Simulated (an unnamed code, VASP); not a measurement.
# Sc11In3 in two plane-wave programs, part 2 of 2

Aim: how closely do two programs agree when they are given the same cell, functional and k mesh?  The structure shown is the end of the VASP relaxation below.

VASP 6.6.1 and the unnamed code.

So far: The starting structure; VASP: relaxation, PBE.

## (3) the unnamed code: single point, PBE

Level of this step: the unnamed code beside VASP: Kohn-Sham DFT, plane waves, PBE (unnamed code).

The unnamed code runs on its default PAW (the set named soft_2) files.

The same cell, functional, mesh and smearing now go to the unnamed code, which takes its cutoff from its data sets.

The input, input.yaml:

```yaml
crystal:
  lattice:
    - [4.53040882, 0.0, 0.0]
    - [0.0, 4.53040882, 0.0]
    - [0.0, 0.0, 28.59122647]
  atoms:
    - { symbol: Sc, position: [0.5, 0.0, 0.26231823] }
    - { symbol: Sc, position: [0.0, 0.5, 0.26231823] }
    - { symbol: Sc, position: [0.5, 0.5, 0.34154549] }
    - { symbol: Sc, position: [0.5, 0.0, 0.42077274] }
    - { symbol: Sc, position: [0.0, 0.5, 0.42077274] }
    - { symbol: Sc, position: [0.5, 0.5, 0.50000032] }
    - { symbol: Sc, position: [0.5, 0.0, 0.57893329] }
    - { symbol: Sc, position: [0.0, 0.5, 0.57893329] }
    - { symbol: Sc, position: [0.5, 0.5, 0.65940835] }
    - { symbol: Sc, position: [0.5, 0.0, 0.73720814] }
    - { symbol: Sc, position: [0.0, 0.5, 0.73720814] }
    - { symbol: In, position: [0.0, 0.0, 0.34154549] }
    - { symbol: In, position: [0.0, 0.0, 0.5000007] }
    - { symbol: In, position: [0.0, 0.0, 0.65914016] }
hamiltonian:
  xc: pbe
  pseudopotentials: { kind: paw }
kpoints:
  mp_grid: { grid: [4, 4, 1] }
scf:
  occupations: { method: gaussian, width: 0.05 }
  n_extra_bands: 7
efield:
  axis: 3
  dipole_correction: true
  ramp_width: 0.04
output:
  forces: true
  eigenvalues: true
  write_density: true
  write_potential: true
  elf: true
  volumetric_format: npy
```

Command:

```console
dft run input.yaml --threads 4 --pin off --max-ram 9216MiB --backend cpu --events-out ev --progress --plain --runs-dir out
```

Numbers of over 12 decimals in the logs are rounded to 6 here.

The log of the run:

```text
scf.n_extra_bands = 7 over 80 filled bands (N_el = 160.0): the run solves 87 bands
Engine: dft, aarch64-unknown-linux-gnu
Pseudopotentials: kind: paw
Pseudopotential: Sc, paw, valence charge 11, recommended cutoff 420 eV (normal), Sc.paw
Pseudopotential: In, paw, valence charge 13, recommended cutoff 420 eV (normal), In.paw
Functional definition: PBE
  parameter kappa = 0.804
  parameter beta = 0.066725
  exchange = pbe_x(kappa = kappa, mu = beta*pi^2/3)
  correlation = pbe_c(beta = beta)
Crystal: 14 atoms, lattice volume = 586.824 Å³
Basis set: ecut = 420 eV, 11527 PW (Γ), exchange–correlation on 64×64×384 points (8 copies of the dense FFT grid, shifted against one another)
Bands: 87, of which v1, the nominal top of the filled ones, is band 80 counted from 1 (79 counted from 0)
Symmetry: 8 space group operations
Space group: P4mm (ITA 99), of the structure as read, at distance tolerance 8.4e-5 Å
k-points: 6 of 16
Non-local potential: Sc, projectors of the file, l = 0: 3, l = 1: 2, l = 2: 3, l = 3: 1
Non-local potential: In, projectors of the file, l = 0: 2, l = 1: 2, l = 2: 2, l = 3: 2
PAW form: soft (Blöchl's): semilocal exchange-correlation on the pseudo side does not see the compensation charge
PAW one-centre angular grid: Sc, 590 points (default); XC on 64 Gauss nodes
PAW one-centre angular grid: In, 590 points (default); XC on 64 Gauss nodes
Initial density: superposition of atomic densities (neutral atoms: chi_scale 0, normalization atom), corrected by the library's trained network
Initial wavefunctions: pseudopotential atomic-orbital guess
Functional: x = pbe(κ = 0.804, μ = 0.219515), c = pbe(β = 0.066725)
SCF iter   1: F=—  HF=-40287.204839 eV  |F-HF|=—  |Δ(HF+E_count)|=         —  Δρ=4.25e-3  dr2=9.50e-1  ethr=1.77e-3  p=0.002 e·Å  D=6.30e-4 V/Å  ΔV_dip=-0.02 eV  dr2_dipole=2.23e-1  V_vac-E_F(+/−)=3.49/3.51 eV  ⟨swp⟩=8.3  Hψ=2315  notcnv=0
efield: sawtooth ramp at fractional position 0.9798 (placed from the atoms, in the widest stretch of the axis that holds none; the zero of the levels goes with the place), width 0.0400; the density the first Hamiltonian is built on has a dipole p = 0.002 e·Å; the dipole correction subtracts the counter field D = 6.30e-4 V/Å, which shifts the + side's vacuum level by -0.02 eV against the − side's; the planar-averaged density in the ramp window peaks in size at 1.1e-4 e/Å³
preconditioner: auto → LDOS  [metal: Δε(μ)=0.009 eV  Ē_g=7.201 eV  σ=0.050 eV  W_gap=0.10  n_scr=114 (ndim 8)  ℏωp=13.0 eV  f_vac=0.385  D(μ)=46.03/eV (n_scr^D=518)  β→1.0]
SCF iter   2: F=—  HF=-40287.168026 eV  |F-HF|=—  |Δ(HF+E_count)|=   3.68e-2  Δρ=2.02e-3  dr2=1.44e-1  ethr=5.94e-4  p=0.000 e·Å  D=1.02e-4 V/Å  ΔV_dip=-0.00 eV  dr2_dipole=5.33e-3  V_vac-E_F(+/−)=3.39/3.40 eV  ⟨swp⟩=1.8  Hψ=664  notcnv=0  defer=1
SCF iter   3: F=—  HF=-40287.174574 eV  |F-HF|=—  |Δ(HF+E_count)|=   6.55e-3  Δρ=1.01e-3  dr2=1.13e-2  ethr=9.03e-5  p=0.000 e·Å  D=8.70e-5 V/Å  ΔV_dip=-0.00 eV  dr2_dipole=1.35e-6  V_vac-E_F(+/−)=3.39/3.40 eV  ⟨swp⟩=2.7  Hψ=617  notcnv=0  defer=1
SCF iter   4: F=—  HF=-40287.174890 eV  |F-HF|=—  |Δ(HF+E_count)|=   3.15e-4  Δρ=4.73e-4  dr2=3.95e-3  ethr=7.05e-6  p=0.000 e·Å  D=4.87e-5 V/Å  ΔV_dip=-0.00 eV  dr2_dipole=4.15e-4  V_vac-E_F(+/−)=3.38/3.38 eV  ⟨swp⟩=2.2  Hψ=778  notcnv=0  defer=1
SCF iter   5: F=—  HF=-40287.175307 eV  |F-HF|=—  |Δ(HF+E_count)|=   4.17e-4  Δρ=2.50e-4  dr2=6.09e-4  ethr=2.47e-6  p=0.000 e·Å  D=7.14e-5 V/Å  ΔV_dip=-0.00 eV  dr2_dipole=8.02e-7  V_vac-E_F(+/−)=3.38/3.38 eV  ⟨swp⟩=2.5  Hψ=764  notcnv=0  defer=1
SCF iter   6: F=—  HF=-40287.175456 eV  |F-HF|=—  |Δ(HF+E_count)|=   1.49e-4  Δρ=1.16e-4  dr2=2.56e-4  ethr=3.81e-7  p=0.000 e·Å  D=7.21e-5 V/Å  ΔV_dip=-0.00 eV  dr2_dipole=1.40e-5  V_vac-E_F(+/−)=3.38/3.38 eV  ⟨swp⟩=2.5  Hψ=712  notcnv=0  defer=1
SCF iter   7: F=—  HF=-40287.175464 eV  |F-HF|=—  |Δ(HF+E_count)|=   8.34e-6  Δρ=6.57e-5  dr2=7.28e-5  ethr=1.60e-7  p=0.000 e·Å  D=6.05e-5 V/Å  ΔV_dip=-0.00 eV  dr2_dipole=3.35e-7  V_vac-E_F(+/−)=3.38/3.38 eV  ⟨swp⟩=2.0  Hψ=665  notcnv=0  defer=1
SCF iter   8: F=—  HF=-40287.175413 eV  |F-HF|=—  |Δ(HF+E_count)|=   5.15e-5  Δρ=3.74e-5  dr2=2.67e-5  ethr=4.55e-8  p=0.000 e·Å  D=6.15e-5 V/Å  ΔV_dip=-0.00 eV  dr2_dipole=1.76e-10  V_vac-E_F(+/−)=3.38/3.38 eV  ⟨swp⟩=2.3  Hψ=703  notcnv=0  defer=1
SCF iter   9: F=—  HF=-40287.175412 eV  |F-HF|=—  |Δ(HF+E_count)|=   1.18e-6  Δρ=1.74e-5  dr2=4.55e-6  ethr=1.67e-8  p=0.000 e·Å  D=6.46e-5 V/Å  ΔV_dip=-0.00 eV  dr2_dipole=5.79e-8  V_vac-E_F(+/−)=3.38/3.38 eV  ⟨swp⟩=2.5  Hψ=830  notcnv=0  defer=1
SCF iter  10: F=—  HF=-40287.175412 eV  |F-HF|=—  |Δ(HF+E_count)|=   4.25e-7  Δρ=6.95e-6  dr2=7.07e-7  ethr=2.84e-9  p=0.000 e·Å  D=6.77e-5 V/Å  ΔV_dip=-0.00 eV  dr2_dipole=3.62e-8  V_vac-E_F(+/−)=3.38/3.38 eV  ⟨swp⟩=2.5  Hψ=714  notcnv=0  defer=1
SCF iter  11: F=—  HF=-40287.175412 eV  |F-HF|=—  |Δ(HF+E_count)|=   1.15e-7  Δρ=3.98e-6  dr2=2.28e-7  ethr=4.42e-10  p=0.000 e·Å  D=6.94e-5 V/Å  ΔV_dip=-0.00 eV  dr2_dipole=6.83e-9  V_vac-E_F(+/−)=3.38/3.38 eV  ⟨swp⟩=2.5  Hψ=807  notcnv=0  defer=1
SCF iter  12: F=-40287.175412 eV  HF=-40287.175412 eV  |F-HF|=3.89e-8  |Δ(HF+E_count)|=   4.36e-9  Δρ=1.87e-6  dr2=5.44e-8  ethr=6.25e-11  p=0.000 e·Å  D=6.94e-5 V/Å  ΔV_dip=-0.00 eV  dr2_dipole=1.28e-9  V_vac-E_F(+/−)=3.38/3.38 eV  ⟨swp⟩=16.2  Hψ=3910  notcnv=0
the search or the solves at the SCF's close seem to have found levels that the self-consistency loop had missed (the run counts 1). By its estimate they hold under 1e-12 electrons; where the run keeps them, the occupations were computed again with them
SCF 1 converged in 12 iterations: F = -40287.175412 eV  dr2 = 5.44e-8
  greatest PAW one-centre occupation: 0.998 electrons in one spin orbital (limit 2), on the Sc atom at site 4 (counted from 0), in its partial waves of l = 0
WARN: The output density's exchange-correlation potential varies sharply where the density is thin. Do not read a vacuum level from v_tot or v_xc, or from such a field of the output density. On a cell that repeats whose density bears no net charge and no dipole along the vacuum's axis use v_es (v_loc + v_h of the components); under efield.dipole_correction with no amplitude use v_es + v_field, which holds any externa [...]
SCF converged after 12 iterations
Free energy (F): -40287.175412 eV
Harris-Foulkes:  -40287.175412 eV  (|F-HF|=3.89e-8)
Internal energy: -40287.109406 eV  (E = F + TS)
E sigma→0 (E₀):  -40287.142409 eV
Entropy (-TS):   -0.066007 eV (-4.715 meV/atom)
Fermi energy:    4.406577 eV
Dipole field:    D = 0.000098 V/Å  (p = 0.000316 e·Å, saw-weighted, corrected)
Work function:   Φ+ = 3.3790 eV   Φ− = 3.3818 eV
Levels:          The Fermi level and band energies are counted from a zero that moves with the ramp; work functions are not
--- Per-component energies (eV) ---
  E_band       = -2758.823853
  E_kinetic    = 3594.801167
  E_local      = -122196.233831  (includes V_loc(G=0)·N_el)
  E_nonlocal   = 2018.060186
  E_hartree    = 58864.152822
  E_xc         = -1791.095823
  E_vxc        = -1715.546495  (∫ρ·V_xc dr)
  E_paw        = -22975.406281  (= ΣΔE_a)
  E_vpaw       = -2188.189511  (= ΣTr[D̂ρ^β])
  E_aug_tail   = 0.000178  (compensation charges beyond the density's cutoff)
  E_efield     = 0.000000  (sawtooth field / dipole correction)
  E_vefield    = -0.000113  (∫n·V_field dr)
  E_ewald      = 42198.612176
  E_smearing   = -0.066007  (= −TS)
  E_closure    = 0.000000  (closes the sum)
  Σ components = -40287.175412   (vs F -40287.175412, Δ=0.00e0)
--- Forces (eV/Å), atoms counted from 1 ---
  atom   1  Sc     0.00000000     0.00000000     0.13073484
  atom   2  Sc     0.00000000     0.00000000     0.13073484
  atom   3  Sc     0.00000000     0.00000000    -0.20716565
  atom   4  Sc     0.00000000     0.00000000     0.06321792
  atom   5  Sc     0.00000000     0.00000000     0.06321792
  atom   6  Sc     0.00000000     0.00000000    -0.02194420
  atom   7  Sc     0.00000000     0.00000000     0.01854538
  atom   8  Sc     0.00000000     0.00000000     0.01854538
  atom   9  Sc     0.00000000     0.00000000     0.00160235
  atom  10  Sc     0.00000000     0.00000000    -0.04084836
  atom  11  Sc     0.00000000     0.00000000    -0.04084836
  atom  12  In     0.00000000     0.00000000    -0.14319735
  atom  13  In     0.00000000     0.00000000    -0.00039221
  atom  14  In     0.00000000     0.00000000     0.02778966
  max |Σ_I F_I| component: 7.85e-6 eV/Å
--- Band table (eV; the first three rows and the last of 6) ---
  k-point 0: bands = [... 76 lower, 4.1276, 4.1643, 4.1643, 4.2112, 4.2490, 4.2490, 4.3069, 4.3896, ... 3 higher]
  k-point 1: bands = [... 76 lower, 4.0918, 4.2807, 4.3269, 4.4209, 4.4267, 4.4595, 4.6121, 4.6720, ... 3 higher]
  k-point 2: bands = [... 76 lower, 4.1959, 4.4355, 4.4723, 4.4810, 4.5622, 4.5827, 4.8057, 4.8127, ... 3 higher]
  k-point 5: bands = [... 76 lower, 3.8853, 3.8853, 4.3869, 4.3902, 4.3902, 4.4119, 4.4559, 4.5585, ... 3 higher]
```

Elapsed: 14 s, on 4 threads of Arm Neoverse V1, shared host; peak memory 1.3 GiB.

## (4) Differences

Known differences besides the PAW data sets themselves: the data sets hold 160 valence electrons in the unnamed code (default PAW (the set named soft_2) files) and 130 in VASP; the cutoff is 420 eV in the unnamed code and 300 eV in VASP (PREC = Normal, projectors in real space); VASP leaves aspherical gradient terms in its spheres out (LASPH is not set), the unnamed code keeps them. Total energies have different zeros and are not compared.

Forces on 10 of the 14 atoms, picked by the larger force of the two programs (eV/Å; atoms numbered as in POSCAR):

```csv
atom,"unnamed code x, y, z","VASP x, y, z"
Sc1,"0.000, 0.000, 0.131","0.000, 0.000, 0.101"
Sc2,"0.000, 0.000, 0.131","0.000, 0.000, 0.101"
Sc3,"0.000, 0.000, -0.207","0.000, 0.000, -0.208"
Sc4,"0.000, 0.000, 0.063","0.000, 0.000, 0.062"
Sc5,"0.000, 0.000, 0.063","0.000, 0.000, 0.062"
Sc6,"0.000, 0.000, -0.022","0.000, 0.000, -0.023"
Sc10,"0.000, 0.000, -0.041","0.000, 0.000, -0.006"
Sc11,"0.000, 0.000, -0.041","0.000, 0.000, -0.006"
In12,"0.000, 0.000, -0.143","0.000, 0.000, -0.145"
In14,"0.000, 0.000, 0.028","0.000, 0.000, 0.029"
```

The forces differ by 10 meV/Å r.m.s., which is 21.5 % of the r.m.s. force of 0.05 eV/Å (both taken over all components, held atoms included).

## (5) Results

```yaml
r_m_s_force_difference_single_point_pbe: 10 meV/Å
```

In words: The r.m.s. force difference is 10 meV/Å (single point, PBE), within the 12 meV/Å picked in this series as the mark of a large difference. How closely two codes agree says nothing of how well the functional describes the real material.

[Lines on the potential files, build, host, timing and source positions are cut from VASP's logs without a mark.]

[Logs are printed without paths, hosts, clocks, repeated set-up lines and the standing remarks that a program may print on its own settings, such as how far it seeks lower states.]

[Hosts, paths, dates, database ids (printed as entryN), source tags and the programs' standing remarks are cut or masked in the printed files.]
